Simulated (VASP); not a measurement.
# GdZr7O16 (a cell with a defect) in VASP: single point with PBE

Aim: the single point of GdZr7O16 (a cell with a defect) with PBE.

All numbers are computed with VASP 6.6.1; they aren't measurements. Logs are shortened: lines on timing, memory, paths and dates and some standing lists are left out, and cuts for length are marked.

## (1) The cell of the first run

The cell holds a defect, 24 atoms: a = 7.199 Å, b = 7.199 Å, c = 7.199 Å, α = 60.00°, β = 60.00°, γ = 60.00°.

## (2) Single point, PBE, collinear spin, ferromagnetic start

Contents of INCAR:

```
PREC = Accurate
ENCUT = 520
EDIFF = 1E-6
ISMEAR = -1
SIGMA = 0.01
LREAL = F
LASPH = T
NELM = 200
ALGO = Normal
ISIF = 2
LWAVE = F
LCHARG = T
ISPIN = 2
MAGMOM = 7 0 0 0 0 0 0 0 0 0 0 0 0 0 0 0 0 0 0 0 0 0 0 0
LORBIT = 11
LMAXMIX = 6
GGA = PE
LELF = T
LVHAR = T
NELECT = 199.0
NBANDS = 121
GGA_COMPAT = F
```

Contents of KPOINTS:

```
Automatic mesh
0
Gamma
  3 3 3
```

Contents of POSCAR:

```
GdZr7O16
1.0
    0.0000000000      5.0901454116      5.0901454116
    5.0901454116      0.0000000000      5.0901454116
    5.0901454116      5.0901454116      0.0000000000
Gd Zr O
1 7 16
Direct
    0.0000000000      0.0000000000      0.0000000000
    0.0000000000      0.0000000000      0.5000000000
    0.0000000000      0.5000000000      0.0000000000
    0.0000000000      0.5000000000      0.5000000000
    0.5000000000      0.0000000000      0.0000000000
    0.5000000000      0.0000000000      0.5000000000
    0.5000000000      0.5000000000      0.0000000000
    0.5000000000      0.5000000000      0.5000000000
    0.1306573707      0.1306573707      0.1306573707
    0.1306573707      0.1306573707      0.6080278879
    0.1306573707      0.6080278879      0.1306573707
    0.1300558558      0.6233147147      0.6233147147
    0.6080278879      0.1306573707      0.1306573707
    0.6233147147      0.1300558558      0.6233147147
    0.6233147147      0.6233147147      0.1300558558
    0.6233147147      0.6233147147      0.6233147147
    0.3766852853      0.3766852853      0.3766852853
    0.3766852853      0.3766852853      0.8699441442
    0.3766852853      0.8699441442      0.3766852853
    0.3919721121      0.8693426293      0.8693426293
    0.8699441442      0.3766852853      0.3766852853
    0.8693426293      0.3919721121      0.8693426293
    0.8693426293      0.8693426293      0.3919721121
    0.8693426293      0.8693426293      0.8693426293
```

Potentials or basis: VASP PAW PBE potentials, release 64 (Gd, Zr_sv, O).

Launch:

```
$ cat potpaw_PBE.64/Gd/POTCAR potpaw_PBE.64/Zr_sv/POTCAR potpaw_PBE.64/O/POTCAR > POTCAR
$ mpirun -np 1 vasp_std > vasp.out
```

OUTCAR:

```text
PREC = Accurate
   ENCUT = 520
   EDIFF = 1E-6
   ISMEAR = -1
   LREAL = F
   LASPH = T
   NELM = 200
   ISIF = 2
   ISPIN = 2
   LORBIT = 11
   GGA = PE
   NELECT = 199.0

 ion  position               nearest neighbor table
   1  0.000  0.000  0.000-   9 2.30  10 2.30  11 2.30  13 2.30  20 2.30  22 2.30  23 2.30  24 2.30
                             5 3.60   2 3.60   3 3.60   2 3.60   4 3.60   6 3.60   3 3.60   4 3.60
   2  0.000  0.000  0.500-   9 2.17  10 2.17  23 2.17  24 2.17  19 2.21  21 2.21  12 2.21  14 2.21
                             6 3.60   1 3.60   4 3.60   1 3.60   3 3.60   5 3.60   3 3.60   4 3.60
   3  0.000  0.500  0.000-   9 2.17  11 2.17  22 2.17  24 2.17  15 2.21  18 2.21  12 2.21  21 2.21
                             7 3.60   1 3.60   4 3.60   2 3.60   4 3.60   8 3.60   1 3.60   2 3.60
   4  0.000  0.500  0.500-  10 2.17  11 2.17  22 2.17  23 2.17  12 2.21  21 2.21  17 2.21  16 2.21
                             8 3.60   2 3.60   3 3.60   1 3.60   3 3.60   7 3.60   1 3.60   2 3.60
   5  0.500  0.000  0.000-   9 2.17  13 2.17  20 2.17  24 2.17  15 2.21  18 2.21  14 2.21  19 2.21
                             7 3.60   1 3.60   6 3.60   2 3.60   6 3.60   8 3.60   3 3.60   7 3.60
   6  0.500  0.000  0.500-  10 2.17  13 2.17  20 2.17  23 2.17  14 2.21  19 2.21  17 2.21  16 2.21
                             8 3.60   2 3.60   5 3.60   1 3.60   5 3.60   7 3.60   4 3.60   7 3.60
   7  0.500  0.500  0.000-  11 2.17  13 2.17  20 2.17  22 2.17  15 2.21  18 2.21  17 2.21  16 2.21
                             8 3.60   3 3.60   5 3.60   4 3.60   6 3.60   8 3.60   1 3.60   5 3.60
   8  0.500  0.500  0.500-  16 2.17  17 2.17  15 2.17  12 2.17  14 2.17  18 2.17  19 2.17  21 2.17
                             7 3.60   4 3.60   6 3.60   3 3.60   5 3.60   7 3.60   2 3.60   5 3.60
   9  0.131  0.131  0.131-   2 2.17   3 2.17   5 2.17   1 2.30
  10  0.131  0.131  0.608-   2 2.17   4 2.17   6 2.17   1 2.30
  11  0.131  0.608  0.131-   3 2.17   4 2.17   7 2.17   1 2.30
  12  0.130  0.623  0.623-   8 2.17   4 2.21   2 2.21   3 2.21
  13  0.608  0.131  0.131-   5 2.17   6 2.17   7 2.17   1 2.30
  14  0.623  0.130  0.623-   8 2.17   6 2.21   2 2.21   5 2.21
[... 8 lines left out ...]
  23  0.869  0.869  0.392-   2 2.17   4 2.17   6 2.17   1 2.30
  24  0.869  0.869  0.869-   2 2.17   3 2.17   5 2.17   1 2.30

  LATTYP: Found a face centered cubic cell.
 ALAT       =    10.1802908232

  Lattice vectors:

 A1 = (   0.0000000000,   5.0901454116,   5.0901454116)
 A2 = (   5.0901454116,   0.0000000000,   5.0901454116)
 A3 = (   5.0901454116,   5.0901454116,   0.0000000000)

Analysis of symmetry for initial positions (statically):
=====================================================================
 Subroutine PRICEL returns:
 Original cell was already a primitive cell.

 Routine SETGRP: Setting up the symmetry group for a
 face centered cubic supercell.

 Subroutine GETGRP returns: Found 48 space group operations
 (whereof 48 operations were pure point group operations)
 out of a pool of 48 trial point group operations.

The static configuration has the point symmetry O_h .

Analysis of symmetry for dynamics (positions and initial velocities):
=====================================================================
 Subroutine PRICEL returns:
 Original cell was already a primitive cell.

 Routine SETGRP: Setting up the symmetry group for a
 face centered cubic supercell.

 Subroutine GETGRP returns: Found 48 space group operations
 (whereof 48 operations were pure point group operations)
 out of a pool of 48 trial point group operations.

The dynamic configuration has the point symmetry O_h .

Analysis of structural, dynamic, and magnetic symmetry:
=====================================================================
 Subroutine PRICEL returns:
 Original cell was already a primitive cell.

 Routine SETGRP: Setting up the symmetry group for a
 face centered cubic supercell.

 Subroutine GETGRP returns: Found 48 space group operations
 (whereof 48 operations were pure point group operations)
 out of a pool of 48 trial point group operations.

The overall configuration has the point symmetry O_h .

 Subroutine INISYM returns: Found 48 space group operations
 (whereof 48 operations are pure point group operations),
 and found     1 'primitive' translations

----------------------------------------------------------------------------------------

                                     Primitive cell

  volume of cell :     263.7671

  direct lattice vectors                    reciprocal lattice vectors
[... 106 lines left out ...]
   LSORBIT =      F    spin-orbit coupling
   LASPH  =      T    aspherical Exc in radial PAW
   ENCUT  =  520.0 eV  38.22 Ry    6.18 a.u.  13.38 13.38 13.38*2*pi/ulx,y,z
   NELM   =    200;   NELMIN=  2; NELMDL= -5     # of ELM steps
   EDIFF  = 0.1E-05   stopping-criterion for ELM
   LREAL  =      F    real-space projection
   EDIFFG = 0.1E-04   stopping-criterion for IOM
   NSW    =      0    number of steps for IOM
   IBRION =     -1    ionic relax: 0-MD 1-quasi-New 2-CG
   NFREE  =      0    steps in history (QN), initial steepest desc. (CG)
   ISIF   =      2    stress and relaxation
   ISYM   =      2    0-nonsym 1-usesym 2-fastsym
   POTIM  = 0.5000    time-step for ionic-motion
   TEBEG  =    0.0;   TEEND  =   0.0 temperature during run
   PSTRESS=    0.0 pullay stress
   NELECT =     199.0000    total number of electrons
   NUPDOWN=      -1.0000    fix difference up-down
   EMIN   =  10.00;   EMAX   =-10.00  energy-range for DOS
   EFERMI =   0.00;   METHOD = LEGACY
   ISMEAR =    -1;   SIGMA  =   0.01  broadening in eV -4-tet -1-fermi 0-gaus
   EFERMI_NEDOS =   21; number of points for ismear=-14 and -15
   IALGO  =     38    algorithm
   IMIX   =      4    mixing-type and parameters
     AMIX     =   0.40;   BMIX     =  1.00
     AMIX_MAG =   1.60;   BMIX_MAG =  1.00
  volume/ion in A,a.u.               =      10.99        74.17
  Fermi-wavevector in a.u.,A,eV,Ry     =   1.490341  2.816336 30.220125  2.221116
  Thomas-Fermi vector in A             =   2.603135
   LORBIT       =     11    0 simple, 1 ext, 2 COOP (PROOUT), +10 PAW based schemes
   GGA     = PE    functional components
   LHFCALC =     F    Hartree Fock is set to
   AEXX    =    0.0000 exact exchange contribution
   IVDW    =     0    specifies the selected vdW correction
   LEPSILON=     F    determine dielectric tensor
   LRPA    =     F    only Hartree local field effects (RPA)
 spin polarized calculation
  energy-cutoff  :      520.00
  volume of cell :      263.77
 maximum number of plane-waves:      7150
 NGX is ok and might be reduce to    54
   NGX = 27   NGY = 27   NGZ = 27

 number of electron     199.0000011 magnetization       7.0000005

 Free energy of the ion-electron system (eV)
  ---------------------------------------------------
  ext. energy  EPLUGINS =         0.00000000
  ---------------------------------------------------
  free energy    TOTEN  =      -222.55648967 eV

  energy without entropy =     -222.55648967  energy(sigma->0) =     -222.55648967

 E-fermi :   7.4663     XC(G=0): -11.8758

 val. band max:        7.1859974616   @ k =   0.0000   0.0000   0.0000
 cond. band min:      10.2307873788   @ k =   0.0000   0.0000   0.0000
 fundamental gap:      3.0447899173
 Fermi energy:         7.4662656957

 spin component 1

 k-point     1 :       0.0000    0.0000    0.0000
  band No.  band energies     occupation
      1     -41.2707      1.00000
      2     -41.2372      1.00000
      3     -41.2372      1.00000
      4     -41.2372      1.00000
      5     -41.2212      1.00000
      6     -41.2212      1.00000
[... 445 lines left out ...]
    110      11.1914      0.00000
    111      11.2074      0.00000
 Fermi energy:         7.4662656957

 spin component 2

 k-point     1 :       0.0000    0.0000    0.0000
  band No.  band energies     occupation
      1     -41.2699      1.00000
      2     -41.2364      1.00000
      3     -41.2364      1.00000
      4     -41.2364      1.00000
      5     -41.2204      1.00000
      6     -41.2204      1.00000
[... 445 lines left out ...]
    110      11.2196      0.00000
    111      11.2254      0.00000
 [bands above 111 left out]

------------------------ aborting loop because EDIFF is reached ----------------------------------------

  FORCE on cell =-STRESS in cart. coord.  units (eV):
  Direction    XX          YY          ZZ          XY          YZ          ZX
  --------------------------------------------------------------------------------------
  -------------------------------------------------------------------------------------
  Total       28.9558630     28.9558630     28.9558630     -0.0000000      0.0000000      0.0000000
  in kB      175.8840803    175.8840803    175.8840803     -0.0000000      0.0000000      0.0000000
  external PRESSURE =     175.8840803 kB  Pullay stress =       0.0000000 kB

 VOLUME and BASIS-vectors are now :
 -----------------------------------------------------------------------------
  energy-cutoff  :      520.00
  volume of cell :      263.77
      direct lattice vectors                 reciprocal lattice vectors
     0.000000000  5.090145412  5.090145412    -0.098229021  0.098229021  0.098229021
     5.090145412  0.000000000  5.090145412     0.098229021 -0.098229021  0.098229021
     5.090145412  5.090145412  0.000000000     0.098229021  0.098229021 -0.098229021

 POSITION                                       TOTAL-FORCE (eV/Angst)
 -----------------------------------------------------------------------------------
      0.00000      0.00000      0.00000         0.000000     -0.000000     -0.000000
      2.54507      2.54507      0.00000         0.000000     -0.000000     -0.000000
      2.54507      0.00000      2.54507         0.000000     -0.000000     -0.000000
      5.09015      2.54507      2.54507        -0.000000     -0.000000     -0.000000
      0.00000      2.54507      2.54507        -0.000000     -0.000000     -0.000000
      2.54507      5.09015      2.54507         0.000000     -0.000000     -0.000000
[... 16 lines left out ...]
      6.42028      6.42028      8.85016        -0.000410     -0.000410      0.000410
      8.85016      8.85016      8.85016         0.000410      0.000410      0.000410
 -----------------------------------------------------------------------------------
    total drift:                               -0.000000     -0.000000      0.000000

  FREE ENERGIE OF THE ION-ELECTRON SYSTEM (eV)
  ---------------------------------------------------
  free  energy   TOTEN  =      -222.5564896700 eV

  energy  without entropy=     -222.5564896700  energy(sigma->0) =     -222.55648967

 total charge

# of ion       s       p       d       f       tot
--------------------------------------------------
    1        2.033   5.700   0.509   7.078  15.319
    2        2.174   6.058   1.354   0.000   9.586
    3        2.174   6.058   1.354   0.000   9.586
    4        2.174   6.058   1.354   0.000   9.586
    5        2.174   6.058   1.354   0.000   9.586
    6        2.174   6.058   1.354   0.000   9.586
[... 16 lines left out ...]
   23        1.566   3.555   0.000   0.000   5.121
   24        1.566   3.555   0.000   0.000   5.121
--------------------------------------------------
tot         42.317 104.982  10.013   7.078 164.390

 magnetization (x)

# of ion       s       p       d       f       tot
--------------------------------------------------
    1       -0.007  -0.084   0.032   6.807   6.747
    2        0.000   0.000   0.001   0.000   0.001
    3        0.000   0.000   0.001   0.000   0.001
    4        0.000   0.000   0.001   0.000   0.001
    5        0.000   0.000   0.001   0.000   0.001
    6        0.000   0.000   0.001   0.000   0.001
[... 16 lines left out ...]
   23        0.000   0.004   0.000   0.000   0.004
   24        0.000   0.004   0.000   0.000   0.004
--------------------------------------------------
tot         -0.006  -0.049   0.038   6.807   6.790
```

It took 25 min on 1 thread of Intel Xeon 8259CL, shared host; peak memory 0.63 GiB.

Results:

| Property | Result |
| --- | --- |
| Free energy | -222.5565 eV |
| Net moment | 7.00 μB per cell |
| Site moments | Gd +6.75; Zr +0.00; O +0.00 μB |
| Valence electrons inside the program's atomic spheres | Gd 15.32; Zr 9.59, 9.63 (each value once); O 5.12 |

Levels at points of the mesh, in eV from the Fermi level:
Spin up:
| k point | band 99 | band 100 | band 101 | band 102 | band 103 | band 104 | band 105 | band 106 | band 107 | band 108 |
| --- | --- | --- | --- | --- | --- | --- | --- | --- | --- | --- |
| (0.00, 0.00, 0.00) | -1.07 | -1.07 | -0.69 | -0.69 | -0.28 | 2.76 | 2.76 | 3.05 | 3.05 | 3.22 |
Spin down:
```csv
k point,band 94,band 95,band 96,band 97,band 98,band 99
"(0.00, 0.00, 0.00)",-0.70,-0.69,-0.69,2.77,2.77,3.08
```

Caveat: the cell carries a net charge on a neutralising background, which shifts energy and pressure; the cell is charged against a uniform background, so pressure and absolute levels hang on convention; spin-orbit coupling is left out, which moves the levels of the heavy elements; semilocal functionals describe open f shells poorly, which spoils levels, moments and volumes. The state reached can hang on the start; a lower one may exist.
